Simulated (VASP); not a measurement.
# SrPt5 (P6/mmm) in VASP: a series of runs

Runs on SrPt5. Level: r2SCAN. Tasks: single point.

Program: VASP 6.6.1. These are calculated values, not measurements. Logs are shortened: lines on timing, memory, paths and dates and some standing lists are left out, and cuts for length are marked.

**1. The cell of the first run**

Symmetry: P6/mmm, No. 191, hexagonal system. The conventional cell has a = 5.522 Å, b = 5.522 Å, c = 4.416 Å, α = 90.00°, β = 90.00°, γ = 120.00°. Sr (site symmetry 6/mmm) has 18 Pt at 3.19 to 3.54 Å within 4.2 Å. Pt (site symmetry mmm) has 8 Pt at 2.72 to 2.76 Å and 4 Sr at 3.54 Å within 3.6 Å. Within 3.6 Å of Pt (site symmetry -6m2) lie 9 Pt at 2.72 to 3.19 Å and 3 Sr at 3.19 Å.

**2. Single point, r2SCAN**

Input file POSCAR:

```
SrPt5
1.0
    5.5221421635      0.0000000000      0.0000000000
   -2.7610710818      4.7823153969      0.0000000000
    0.0000000000      0.0000000000      4.4155610400
Sr Pt
1 5
Direct
    0.0000000000      0.0000000000      0.0000000000
    0.5000000000      0.0000000000      0.5000000000
    0.5000000000      0.5000000000      0.5000000000
    0.0000000000      0.5000000000      0.5000000000
    0.3333333333      0.6666666667      0.0000000000
    0.6666666667      0.3333333333      0.0000000000
```

Input file INCAR.step1:

```
PREC = Accurate
ENCUT = 520
ISMEAR = -1
SIGMA = 0.1
LREAL = False
LASPH = True
NELM = 80
NBANDS = 39
GGA = PE
ALGO = Normal
EDIFF = 1E-4
LWAVE = True
LCHARG = False
```

Input file INCAR.step2:

```
PREC = Accurate
ENCUT = 520
EDIFF = 1E-6
ISMEAR = -1
SIGMA = 0.1
LREAL = False
LASPH = True
NELM = 80
ALGO = Normal
ISIF = 2
LWAVE = False
LCHARG = True
METAGGA = R2SCAN
LMIXTAU = True
LELF = True
LVHAR = True
NBANDS = 39
ISTART = 1
```

Input file KPOINTS:

```
regular mesh
0
Gamma
  7 7 8
```

Potentials or basis: VASP PAW PBE potentials, release 64 (Sr_sv, Pt).

The run is started by

```bash
$ cat potpaw_PBE.64/Sr_sv/POTCAR potpaw_PBE.64/Pt/POTCAR > POTCAR
$ cp INCAR.step1 INCAR
$ mpirun -np 1 vasp_std > vasp.out
$ cp INCAR.step2 INCAR
$ mpirun -np 1 vasp_std > vasp.out
```

OUTCAR:

```text
PREC = Accurate
   ENCUT = 520
   EDIFF = 1E-6
   ISMEAR = -1
   LREAL = False
   LASPH = True
   NELM = 80
   ISIF = 2
   METAGGA = R2SCAN
   ISTART = 1

 ion  position               nearest neighbor table
   1  0.000  0.000  0.000-   5 3.19   6 3.19   6 3.19   5 3.19   6 3.19   5 3.19   3 3.54   3 3.54
                             3 3.54   3 3.54   2 3.54   2 3.54   2 3.54   2 3.54   4 3.54   4 3.54
   2  0.500  0.000  0.500-   5 2.72   6 2.72   5 2.72   6 2.72   4 2.76   4 2.76   3 2.76   3 2.76
                             1 3.54   1 3.54   1 3.54   1 3.54
   3  0.500  0.500  0.500-   5 2.72   6 2.72   5 2.72   6 2.72   4 2.76   4 2.76   2 2.76   2 2.76
                             1 3.54   1 3.54   1 3.54   1 3.54
   4  0.000  0.500  0.500-   5 2.72   6 2.72   5 2.72   6 2.72   2 2.76   2 2.76   3 2.76   3 2.76
                             1 3.54   1 3.54   1 3.54   1 3.54
   5  0.333  0.667  0.000-   4 2.72   4 2.72   2 2.72   2 2.72   3 2.72   3 2.72   6 3.19   6 3.19
                             1 3.19   1 3.19   1 3.19   6 3.19
   6  0.667  0.333  0.000-   4 2.72   4 2.72   2 2.72   2 2.72   3 2.72   3 2.72   5 3.19   5 3.19
                             1 3.19   1 3.19   1 3.19   5 3.19

  LATTYP: Found a hexagonal cell.
 ALAT       =     5.5221421635
 C/A-ratio  =     0.7996101711

  Lattice vectors:

 A1 = (   5.5221421635,   0.0000000000,   0.0000000000)
 A2 = (  -2.7610710818,   4.7823153969,   0.0000000000)
 A3 = (   0.0000000000,   0.0000000000,   4.4155610400)

Analysis of symmetry for initial positions (statically):
=====================================================================
 Subroutine PRICEL returns:
 Original cell was already a primitive cell.

 Routine SETGRP: Setting up the symmetry group for a
 hexagonal supercell.

 Subroutine GETGRP returns: Found 24 space group operations
 (whereof 24 operations were pure point group operations)
 out of a pool of 24 trial point group operations.

The static configuration has the point symmetry D_6h.

Analysis of symmetry for dynamics (positions and initial velocities):
=====================================================================
 Subroutine PRICEL returns:
 Original cell was already a primitive cell.

 Routine SETGRP: Setting up the symmetry group for a
 hexagonal supercell.

 Subroutine GETGRP returns: Found 24 space group operations
 (whereof 24 operations were pure point group operations)
 out of a pool of 24 trial point group operations.

The dynamic configuration has the point symmetry D_6h.

 Subroutine INISYM returns: Found 24 space group operations
 (whereof 24 operations are pure point group operations),
 and found     1 'primitive' translations

----------------------------------------------------------------------------------------

                                     Primitive cell

  volume of cell :     116.6089

  direct lattice vectors                    reciprocal lattice vectors
     5.522142163  0.000000000  0.000000000     0.181089144  0.104551866  0.000000000
    -2.761071082  4.782315397  0.000000000     0.000000000  0.209103733  0.000000000
     0.000000000  0.000000000  4.415561040     0.000000000  0.000000000  0.226471787

  length of vectors
     5.522142163  5.522142164  4.415561040     0.209103733  0.209103733  0.226471787

  position of ions in fractional coordinates (direct lattice)
     0.000000000  0.000000000  0.000000000
     0.500000000  0.000000000  0.500000000
     0.500000000  0.500000000  0.500000000
     0.000000000  0.500000000  0.500000000
     0.333333333  0.666666667  0.000000000
     0.666666667  0.333333333  0.000000000

  ion indices of the primitive-cell ions
   primitive index   ion index
                 1           1
                 2           2
                 3           3
                 4           4
                 5           5
                 6           6

----------------------------------------------------------------------------------------

 KPOINTS: regular mesh

Automatic generation of k-mesh.
 Grid dimensions read from file:
 generate k-points for:    7    7    8

 Generating k-lattice:

  Cartesian coordinates                     Fractional coordinates (reciprocal lattice)
     0.025869878  0.014935981  0.000000000     0.142857143  0.000000000  0.000000000
     0.000000000  0.029871962  0.000000000     0.000000000  0.142857143  0.000000000
     0.000000000  0.000000000  0.028308973     0.000000000  0.000000000  0.125000000

  Length of vectors
     0.029871962  0.029871962  0.028308973

  Shift w.r.t. Gamma in fractional coordinates (k-lattice)
     0.000000000  0.000000000  0.000000000

 Subroutine IBZKPT returns following result:
 ===========================================

 Found     40 irreducible k-points:

 Following reciprocal coordinates:
            Coordinates               Weight
  0.000000  0.000000  0.000000      1.000000
  0.142857  0.000000  0.000000      6.000000
  0.285714 -0.000000  0.000000      6.000000
  0.428571  0.000000  0.000000      6.000000
  0.142857  0.142857  0.000000      6.000000
  0.285714  0.142857  0.000000     12.000000
[... 16 lines left out ...]
  0.428571  0.142857  0.250000     12.000000
  0.285714  0.285714  0.250000     12.000000
 [... further k-points ...]
   k-points           NKPTS =     40   k-points in BZ     NKDIM =     40   number of bands    NBANDS=     39
   number of dos      NEDOS =    301   number of ions     NIONS =      6
   total plane-waves  NPLWV =  63504
   dimension x,y,z NGX =    42 NGY =   42 NGZ =   36
   dimension x,y,z NGXF=    84 NGYF=   84 NGZF=   72
   ions per type =               1   5
   NGX,Y,Z   is equivalent  to a cutoff of  12.64, 12.64, 13.55 a.u.
   NGXF,Y,Z  is equivalent  to a cutoff of  25.29, 25.29, 27.11 a.u.
 SYSTEM =  unknown system
   PREC   = accura    normal or accurate (medium, high low for compatibility)
   ISTART =      1    job   : 0-new  1-cont  2-samecut
   ICHARG =      0    charge: 1-file 2-atom 10-const
   ISPIN  =      1    spin polarized calculation?
   LNONCOLLINEAR =      F non collinear calculations
   LSORBIT =      F    spin-orbit coupling
   LASPH  =      T    aspherical Exc in radial PAW
   ENCUT  =  520.0 eV  38.22 Ry    6.18 a.u.  10.27 10.27  8.21*2*pi/ulx,y,z
   NELM   =     80;   NELMIN=  2; NELMDL=  0     # of ELM steps
   EDIFF  = 0.1E-05   stopping-criterion for ELM
   LREAL  =      F    real-space projection
   EDIFFG = 0.1E-04   stopping-criterion for IOM
   NSW    =      0    number of steps for IOM
   IBRION =     -1    ionic relax: 0-MD 1-quasi-New 2-CG
   NFREE  =      0    steps in history (QN), initial steepest desc. (CG)
   ISIF   =      2    stress and relaxation
   ISYM   =      2    0-nonsym 1-usesym 2-fastsym
   POTIM  = 0.5000    time-step for ionic-motion
   TEBEG  =    0.0;   TEEND  =   0.0 temperature during run
   PSTRESS=    0.0 pullay stress
   NELECT =      60.0000    total number of electrons
   NUPDOWN=      -1.0000    fix difference up-down
   EMIN   =  10.00;   EMAX   =-10.00  energy-range for DOS
   EFERMI =   0.00;   METHOD = LEGACY
   ISMEAR =    -1;   SIGMA  =   0.10  broadening in eV -4-tet -1-fermi 0-gaus
   EFERMI_NEDOS =   21; number of points for ismear=-14 and -15
   IALGO  =     38    algorithm
   IMIX   =      4    mixing-type and parameters
     AMIX     =   0.40;   BMIX     =  1.00
     AMIX_MAG =   1.60;   BMIX_MAG =  1.00
  volume/ion in A,a.u.               =      19.43       131.15
  Fermi-wavevector in a.u.,A,eV,Ry     =   1.311841  2.479021 23.414647  1.720928
  Thomas-Fermi vector in A             =   2.442275
   LORBIT       =      0    0 simple, 1 ext, 2 COOP (PROOUT), +10 PAW based schemes
   METAGGA = R2SCAN    functional components
   LHFCALC =     F    Hartree Fock is set to
   AEXX    =    0.0000 exact exchange contribution
   IVDW    =     0    specifies the selected vdW correction
   LEPSILON=     F    determine dielectric tensor
   LRPA    =     F    only Hartree local field effects (RPA)
 non-spin polarized calculation
  energy-cutoff  :      520.00
  volume of cell :      116.61
 maximum number of plane-waves:      3172
 NGX is ok and might be reduce to    42
   NGX = 21   NGY = 21   NGZ = 17

 number of electron      60.0000002 magnetization

 Free energy of the ion-electron system (eV)
  ---------------------------------------------------
  ext. energy  EPLUGINS =         0.00000000
  ---------------------------------------------------
  free energy    TOTEN  =      -276.18735247 eV

  energy without entropy =     -276.04607835  energy(sigma->0) =     -276.11671541

 E-fermi :   7.1863     XC(G=0): -12.5704

 val. band max:        7.1754002603   @ k =   0.1429   0.0000   0.2500
 cond. band min:       7.1866251624   @ k =   0.1429   0.0000   0.1250
 fundamental gap:      0.0112249021
 Fermi energy:         7.1863160282

 k-point     1 :       0.0000    0.0000    0.0000
  band No.  band energies     occupation
      1     -28.6112      2.00000
      2     -10.0666      2.00000
      3     -10.0570      2.00000
      4     -10.0570      2.00000
      5      -1.7842      2.00000
      6       0.8915      2.00000
[... 31 lines left out ...]
     38      13.7655      0.00000
     39      13.7655      0.00000

 k-point     2 :       0.1429    0.0000    0.0000
  band No.  band energies     occupation
      1     -28.6110      2.00000
      2     -10.0674      2.00000
      3     -10.0637      2.00000
      4     -10.0568      2.00000
      5      -1.6157      2.00000
      6       1.0253      2.00000
[... 31 lines left out ...]
     38      13.7007      0.00000
     39      13.8724      0.00000

 k-point     3 :       0.2857   -0.0000    0.0000
  band No.  band energies     occupation
      1     -28.6106      2.00000
      2     -10.0784      2.00000
      3     -10.0693      2.00000
      4     -10.0566      2.00000
      5      -1.1538      2.00000
      6       1.3526      2.00000
[... 832 lines left out ...]
 k-point    23 :       0.4286    0.1429    0.2500
  band No.  band energies     occupation
      1     -28.6087      2.00000
      2     -10.1115      2.00000
      3     -10.0771      2.00000
      4     -10.0559      2.00000
      5       0.0875      2.00000
      6       0.7199      2.00000
[... 31 lines left out ...]
     38      13.2671      0.00000
     39      14.1912      0.00000

 k-point    24 :       0.2857    0.2857    0.2500
  band No.  band energies     occupation
      1     -28.6087      2.00000
      2     -10.1114      2.00000
      3     -10.0716      2.00000
      4     -10.0620      2.00000
      5       0.2253      2.00000
      6       0.6529      2.00000
[... 31 lines left out ...]
     38      13.6980      0.00000
     39      13.9103      0.00000

 [... further k-points ...]
[... 5 lines left out ...]
  --------------------------------------------------------------------------------------
  -------------------------------------------------------------------------------------
  Total       -3.9511333     -3.9511333     -4.8501049      0.0000000      0.0000000      0.0000000
  in kB      -54.2875921    -54.2875921    -66.6392386      0.0000000      0.0000000      0.0000000
  external PRESSURE =     -58.4048076 kB  Pullay stress =       0.0000000 kB

 VOLUME and BASIS-vectors are now :
 -----------------------------------------------------------------------------
  energy-cutoff  :      520.00
  volume of cell :      116.61
      direct lattice vectors                 reciprocal lattice vectors
     5.522142163  0.000000000  0.000000000     0.181089144  0.104551866  0.000000000
    -2.761071082  4.782315397  0.000000000     0.000000000  0.209103733  0.000000000
     0.000000000  0.000000000  4.415561040     0.000000000  0.000000000  0.226471787

 POSITION                                       TOTAL-FORCE (eV/Angst)
 -----------------------------------------------------------------------------------
      0.00000      0.00000      0.00000         0.000000      0.000000     -0.000000
      2.76107      0.00000      2.20778         0.000000      0.000000     -0.000000
      1.38054      2.39116      2.20778         0.000000      0.000000     -0.000000
     -1.38054      2.39116      2.20778         0.000000      0.000000     -0.000000
     -0.00000      3.18821      0.00000         0.000000      0.000000     -0.000000
      2.76107      1.59411      0.00000        -0.000000     -0.000000      0.000000
 -----------------------------------------------------------------------------------
    total drift:                               -0.000000     -0.000000      0.000000

  FREE ENERGIE OF THE ION-ELECTRON SYSTEM (eV)
  ---------------------------------------------------
  free  energy   TOTEN  =      -276.1873524727 eV

  energy  without entropy=     -276.0460783460  energy(sigma->0) =     -276.11671541
```

Wall time 7.4 min (1 thread of AMD EPYC 9R45 (Zen 5), shared host); peak memory 0.32 GiB.

What came out:

| Quantity | Value |
| --- | --- |
| Free energy | -276.1874 eV |
| Pressure | -5.8 GPa |
| Band gap on the k mesh | zero (bands 30 and 31 overlap by 1.04 eV) |

Levels at points of the mesh, in eV from the Fermi level:
| k point | band 26 | band 27 | band 28 | band 29 | band 30 | band 31 | band 32 | band 33 | band 34 | band 35 |
| --- | --- | --- | --- | --- | --- | --- | --- | --- | --- | --- |
| (0.00, 0.00, 0.00) | -0.89 | -0.89 | 0.64 | 0.74 | 0.74 | 0.75 | 1.72 | 2.98 | 2.98 | 3.09 |
| (0.00, 0.00, 0.50) | -0.56 | -0.53 | -0.53 | 0.64 | 0.64 | 0.64 | 0.88 | 1.55 | 1.55 | 2.45 |

Caveat: the cell stands under tension; the PAW data sets were made with another functional, which shifts forces and pressure a little; spin-orbit coupling is left out, which moves the levels of the heavy elements.

**3. Single point, r2SCAN**

This run uses another cell than the first one, of 19.81 Å³/atom.

Changes to POSCAR since step 2:

```diff
@@ -2,5 +2,5 @@
 1.0
-    5.5221421635      0.0000000000      0.0000000000
-   -2.7610710818      4.7823153969      0.0000000000
-    0.0000000000      0.0000000000      4.4155610400
+    5.5573159934      0.0000000029      0.0000000000
+   -2.7786579992      4.8127768257      0.0000000000
+    0.0000000000      0.0000000000      4.4436863900
 Sr Pt
```

Input file INCAR.step1:

```
SYSTEM = SrPt5
PREC     = Accurate       ! precision mode
ENCUT    = 520            ! plane-wave cutoff, eV
ISMEAR   = -1             ! smearing method
SIGMA    = 0.1            ! smearing width, eV
LREAL    = .FALSE.        ! projectors in reciprocal space
LASPH    = .TRUE.         ! aspherical terms in the spheres
NELM     = 80             ! most SCF steps
NBANDS   = 39             ! bands
GGA      = PE             ! functional
ALGO     = Normal         ! electronic algorithm
EDIFF    = 1E-4           ! SCF threshold, eV
LWAVE    = .TRUE.         ! write WAVECAR
LCHARG   = .FALSE.        ! write CHGCAR
```

Input file INCAR.step2:

```
SYSTEM = SrPt5
PREC     = Accurate       ! precision mode
ENCUT    = 520            ! plane-wave cutoff, eV
EDIFF    = 1E-6           ! SCF threshold, eV
ISMEAR   = -1             ! smearing method
SIGMA    = 0.1            ! smearing width, eV
LREAL    = .FALSE.        ! projectors in reciprocal space
LASPH    = .TRUE.         ! aspherical terms in the spheres
NELM     = 80             ! most SCF steps
ALGO     = Normal         ! electronic algorithm
ISIF     = 2              ! what is computed and relaxed
LWAVE    = .FALSE.        ! write WAVECAR
LCHARG   = .FALSE.        ! write CHGCAR
METAGGA  = R2SCAN         ! meta-GGA
LMIXTAU  = .TRUE.       
NBANDS   = 39             ! bands
ISTART   = 1
```

Input file KPOINTS:

```
regular mesh
0
G
  7 7 8
  0 0 0
```

Potentials or basis: VASP PAW PBE potentials, release 64 (Sr_sv, Pt).

The run is started by

```bash
$ cat potpaw_PBE.64/Sr_sv/POTCAR potpaw_PBE.64/Pt/POTCAR > POTCAR
$ cp INCAR.step1 INCAR
$ mpirun -np 1 vasp_std > vasp.out
$ cp INCAR.step2 INCAR
$ mpirun -np 1 vasp_std > vasp.out
```

Run time: 7.4 min. Hardware: 1 thread of AMD EPYC 9R45 (Zen 5), shared host; peak memory 0.32 GiB.

It converged, with:

* Free energy: -276.0876 eV
* Pressure: -8.5 GPa
* Band gap on the k mesh: zero (bands 30 and 31 overlap by 1.01 eV)

Stress tensor (GPa, compression positive):
```
-7.85  0.00  0.00
 0.00 -7.85  0.00
 0.00  0.00 -9.73
```

Levels at points of the mesh, in eV from the Fermi level:
```tsv
k point	band 26	band 27	band 28	band 29	band 30	band 31	band 32	band 33	band 34	band 35
(0.00, 0.00, 0.00)	-0.86	-0.86	0.61	0.71	0.71	0.73	1.74	2.94	2.94	3.08
(0.00, 0.00, 0.50)	-0.55	-0.52	-0.52	0.61	0.61	0.61	0.90	1.59	1.59	2.48
```

Caveat: the cell stands under tension; the PAW data sets were made with another functional, which shifts forces and pressure a little; spin-orbit coupling is left out, which moves the levels of the heavy elements.

(Continued in part 2 of 2.)

The gap in the log of VASP goes by the Fermi energy; the results here count the filled bands.